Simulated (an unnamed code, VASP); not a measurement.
# Cross-check of HfS2 between VASP and the unnamed code, part 2 of 3

One calculation is typed for both programs; each brings its own data sets. How far apart do they land? The cell is taken from a series of runs on this material, whose earlier steps may have relaxed, scaled, displaced or heated it; both programs get it as it stands.

VASP 6.6.1 and the unnamed code.

So far: The structure; VASP: zone-centre phonons, RPBE.

**2. VASP: zone-centre phonons, RPBE (continued)**

Level of this step: RPBE; plane waves and PAW (Hf_pv, S) (VASP).

From OUTCAR (step 2):

```text
ion  position               nearest neighbor table
   1  0.000  0.000  0.000-   2 2.57   3 2.57   3 2.57   2 2.57   2 2.57   3 2.57
   2  0.667  0.333  0.812-   1 2.57   1 2.57   1 2.57
   3  0.333  0.667  0.188-   1 2.57   1 2.57   1 2.57

  LATTYP: Found a hexagonal cell.
 ALAT       =     3.6884220731
 C/A-ratio  =     2.0856109452

 Subroutine GETGRP returns: Found 12 space group operations
 (whereof 12 operations were pure point group operations)

The static configuration has the point symmetry D_3d.

 Found     43 irreducible k-points:

   k-points           NKPTS =     43   k-points in BZ     NKDIM =     43   number of bands    NBANDS=     17

   dimension x,y,z NGX =    28 NGY =   28 NGZ =   56
   dimension x,y,z NGXF=    56 NGYF=   56 NGZF=  112

   ENCUT  =  500.0 eV  36.75 Ry    6.06 a.u.   6.72  6.72 14.03*2*pi/ulx,y,z

   NELECT =      22.0000    total number of electrons

 k-points in reciprocal lattice and weights: Automatic mesh
   0.00000000  0.00000000  0.00000000       0.003
   0.11111111 -0.00000000  0.00000000       0.019
   0.22222222 -0.00000000  0.00000000       0.019
   0.33333333 -0.00000000  0.00000000       0.019
   0.44444444 -0.00000000  0.00000000       0.019
   0.11111111  0.11111111  0.00000000       0.019
   0.22222222  0.11111111  0.00000000       0.037
   0.33333333  0.11111111  0.00000000       0.037
   0.44444444  0.11111111  0.00000000       0.019
[...]
0.33333333  0.22222222  0.50000000       0.037
   0.33333333  0.33333333  0.50000000       0.006

 average (electrostatic) potential at core
       1 -42.0144       2 -89.6187       3 -89.6187

  Total       -0.3001120     -0.3001120     -0.2265643      0.0000000      0.0000000      0.0000000
  in kB       -5.3052783     -5.3052783     -4.0051271      0.0000000      0.0000000      0.0000000
  external PRESSURE =      -4.8718945 kB  Pullay stress =       0.0000000 kB

  energy-cutoff  :      500.00
  volume of cell :       90.63
      direct lattice vectors                 reciprocal lattice vectors
     3.688422073  0.000000000  0.000000000     0.271118646  0.156530424  0.000000000
    -1.844211037  3.194267215  0.000000000     0.000000000  0.313060847  0.000000000
     0.000000000  0.000000000  7.692613446     0.000000000  0.000000000  0.129994833

 POSITION                                       TOTAL-FORCE (eV/Angst)
 -----------------------------------------------------------------------------------
      0.00000      0.00000      0.00000         0.000000      0.000000      0.000000
      1.84421      1.06476      6.24517         0.000000     -0.000000      0.069842
     -0.00000      2.12951      1.44744        -0.000000      0.000000     -0.069842
 -----------------------------------------------------------------------------------
    total drift:                                0.000000     -0.000000      0.000000

 MACROSCOPIC STATIC DIELECTRIC TENSOR (including local field effects in DFT)
 ------------------------------------------------------
           7.598532    -0.000000     0.000000
          -0.000000     7.598532     0.000000
          -0.000000    -0.000000     2.550096
 ------------------------------------------------------

 PIEZOELECTRIC TENSOR (including local field effects)  for field in x, y, z        (C/m^2)
          XX          YY          ZZ          XY          YZ          ZX
  --------------------------------------------------------------------------------
  x     0.00000     0.00000     0.00000     0.00000     0.00000     0.00000
  y     0.00000     0.00000     0.00000     0.00000     0.00000     0.00000
  z     0.00000     0.00000     0.00000     0.00000     0.00000     0.00000

 BORN EFFECTIVE CHARGES (including local field effects) (in |e|, cummulative output)
 ---------------------------------------------------------------------------------
 ion    1
    1     6.71254    -0.00000     0.00000
    2    -0.00000     6.71254    -0.00000
    3     0.00000     0.00000     1.08452
 ion    2
    1    -3.35627     0.00000     0.00000
    2     0.00000    -3.35627     0.00000
    3    -0.00000     0.00000    -0.54226
 ion    3
    1    -3.35627     0.00000     0.00000
    2     0.00000    -3.35627     0.00000
    3    -0.00000     0.00000    -0.54226

 Eigenvectors and eigenvalues of the dynamical matrix
 ----------------------------------------------------

   1 f  =    9.243923 THz    58.081280 2PiTHz  308.344077 cm-1    38.229776 meV
             X         Y         Z           dx          dy          dz
      0.000000  0.000000  0.000000    -0.000000    0.000000   -0.000000
      1.844211  1.064756  6.245172    -0.000000   -0.000000   -0.707107
     -0.000000  2.129511  1.447442     0.000000    0.000000    0.707107

   2 f  =    8.988092 THz    56.473850 2PiTHz  299.810488 cm-1    37.171746 meV
             X         Y         Z           dx          dy          dz
      0.000000  0.000000  0.000000    -0.000000    0.000000    0.514191
      1.844211  1.064756  6.245172    -0.000000   -0.000000   -0.606468
     -0.000000  2.129511  1.447442     0.000000   -0.000000   -0.606468

   3 f  =    7.294810 THz    45.834646 2PiTHz  243.328685 cm-1    30.168898 meV
             X         Y         Z           dx          dy          dz
      0.000000  0.000000  0.000000     0.000000   -0.000000   -0.000000
      1.844211  1.064756  6.245172    -0.681710    0.187806    0.000000
     -0.000000  2.129511  1.447442     0.681710   -0.187806    0.000000

   4 f  =    7.294810 THz    45.834646 2PiTHz  243.328685 cm-1    30.168898 meV
             X         Y         Z           dx          dy          dz
      0.000000  0.000000  0.000000    -0.000000    0.000000    0.000000
      1.844211  1.064756  6.245172     0.187806    0.681710   -0.000000
     -0.000000  2.129511  1.447442    -0.187806   -0.681710    0.000000

   5 f  =    3.962458 THz    24.896855 2PiTHz  132.173357 cm-1    16.387400 meV
             X         Y         Z           dx          dy          dz
      0.000000  0.000000  0.000000     0.494857   -0.136327   -0.000000
      1.844211  1.064756  6.245172    -0.585054    0.161175   -0.000000
     -0.000000  2.129511  1.447442    -0.585054    0.161175   -0.000000

   6 f  =    3.962458 THz    24.896855 2PiTHz  132.173357 cm-1    16.387400 meV
             X         Y         Z           dx          dy          dz
      0.000000  0.000000  0.000000     0.136327    0.494857    0.000000
      1.844211  1.064756  6.245172    -0.161175   -0.585054    0.000000
     -0.000000  2.129511  1.447442    -0.161175   -0.585054    0.000000

   7 f/i=    0.000643 THz     0.004037 2PiTHz    0.021432 cm-1     0.002657 meV
             X         Y         Z           dx          dy          dz
      0.000000  0.000000  0.000000    -0.000000    0.000000   -0.857676
      1.844211  1.064756  6.245172    -0.000000    0.000000   -0.363588
     -0.000000  2.129511  1.447442    -0.000000    0.000000   -0.363588

   8 f/i=    0.003870 THz     0.024316 2PiTHz    0.129087 cm-1     0.016005 meV
             X         Y         Z           dx          dy          dz
      0.000000  0.000000  0.000000     0.063835   -0.855837   -0.000000
      1.844211  1.064756  6.245172     0.026997   -0.361946   -0.000000
     -0.000000  2.129511  1.447442     0.026997   -0.361946   -0.000000

   9 f/i=    0.003870 THz     0.024316 2PiTHz    0.129087 cm-1     0.016005 meV
             X         Y         Z           dx          dy          dz
      0.000000  0.000000  0.000000    -0.855837   -0.063835    0.000000
      1.844211  1.064756  6.245172    -0.361946   -0.026997    0.000000
     -0.000000  2.129511  1.447442    -0.361946   -0.026997    0.000000

 MACROSCOPIC STATIC DIELECTRIC TENSOR IONIC CONTRIBUTION
 ------------------------------------------------------
          29.733248    -0.000000    -0.000000
          -0.000000    29.733248    -0.000000
          -0.000000    -0.000000     0.150558
 ------------------------------------------------------

 ELASTIC MODULI CONTR FROM IONIC RELAXATION (kBar)
 Direction    XX          YY          ZZ          XY          YZ          ZX
 --------------------------------------------------------------------------------
 XX        -305.3911   -224.8032   -468.4646      0.0000    148.5201     -0.0000
 YY        -224.8032   -305.3911   -468.4646      0.0000   -148.5201      0.0000
 ZZ        -468.4646   -468.4646   -827.8438      0.0000     -0.0000     -0.0000
 XY           0.0000      0.0000      0.0000    -40.2939      0.0000    136.2645
 YZ         148.5201   -148.5201     -0.0000      0.0000   -547.4331      0.0000
 ZX          -0.0000      0.0000     -0.0000    136.2645      0.0000   -460.8140
 --------------------------------------------------------------------------------

 PIEZOELECTRIC TENSOR IONIC CONTR  for field in x, y, z        (C/m^2)
          XX          YY          ZZ          XY          YZ          ZX
  --------------------------------------------------------------------------------
  x    -0.00000     0.00000    -0.00000    -0.00000     0.00000     0.00000
  y     0.00000    -0.00000     0.00000    -0.00000    -0.00000     0.00000
  z    -0.00000    -0.00000    -0.00000     0.00000    -0.00000    -0.00000
```

The dielectric response converges more slowly with the mesh than energies do, so tensor and charges may still move on a finer one. Harder data sets than Hf_pv exist (the GW ones), and pressures, volumes and forces can shift noticeably with them.

[end of part 2 of 3]

[Lines on the potential files, build, host, timing and source positions are cut from VASP's logs without a mark.]

[Logs are printed without paths, hosts, clocks, repeated set-up lines and the standing remarks that a program may print on its own settings, such as how far it seeks lower states.]

[Hosts, paths, dates, database ids (printed as entryN), source tags and the programs' standing remarks are cut or masked in the printed files.]

[VASP runs that did not converge can be left out without a line of their own.]
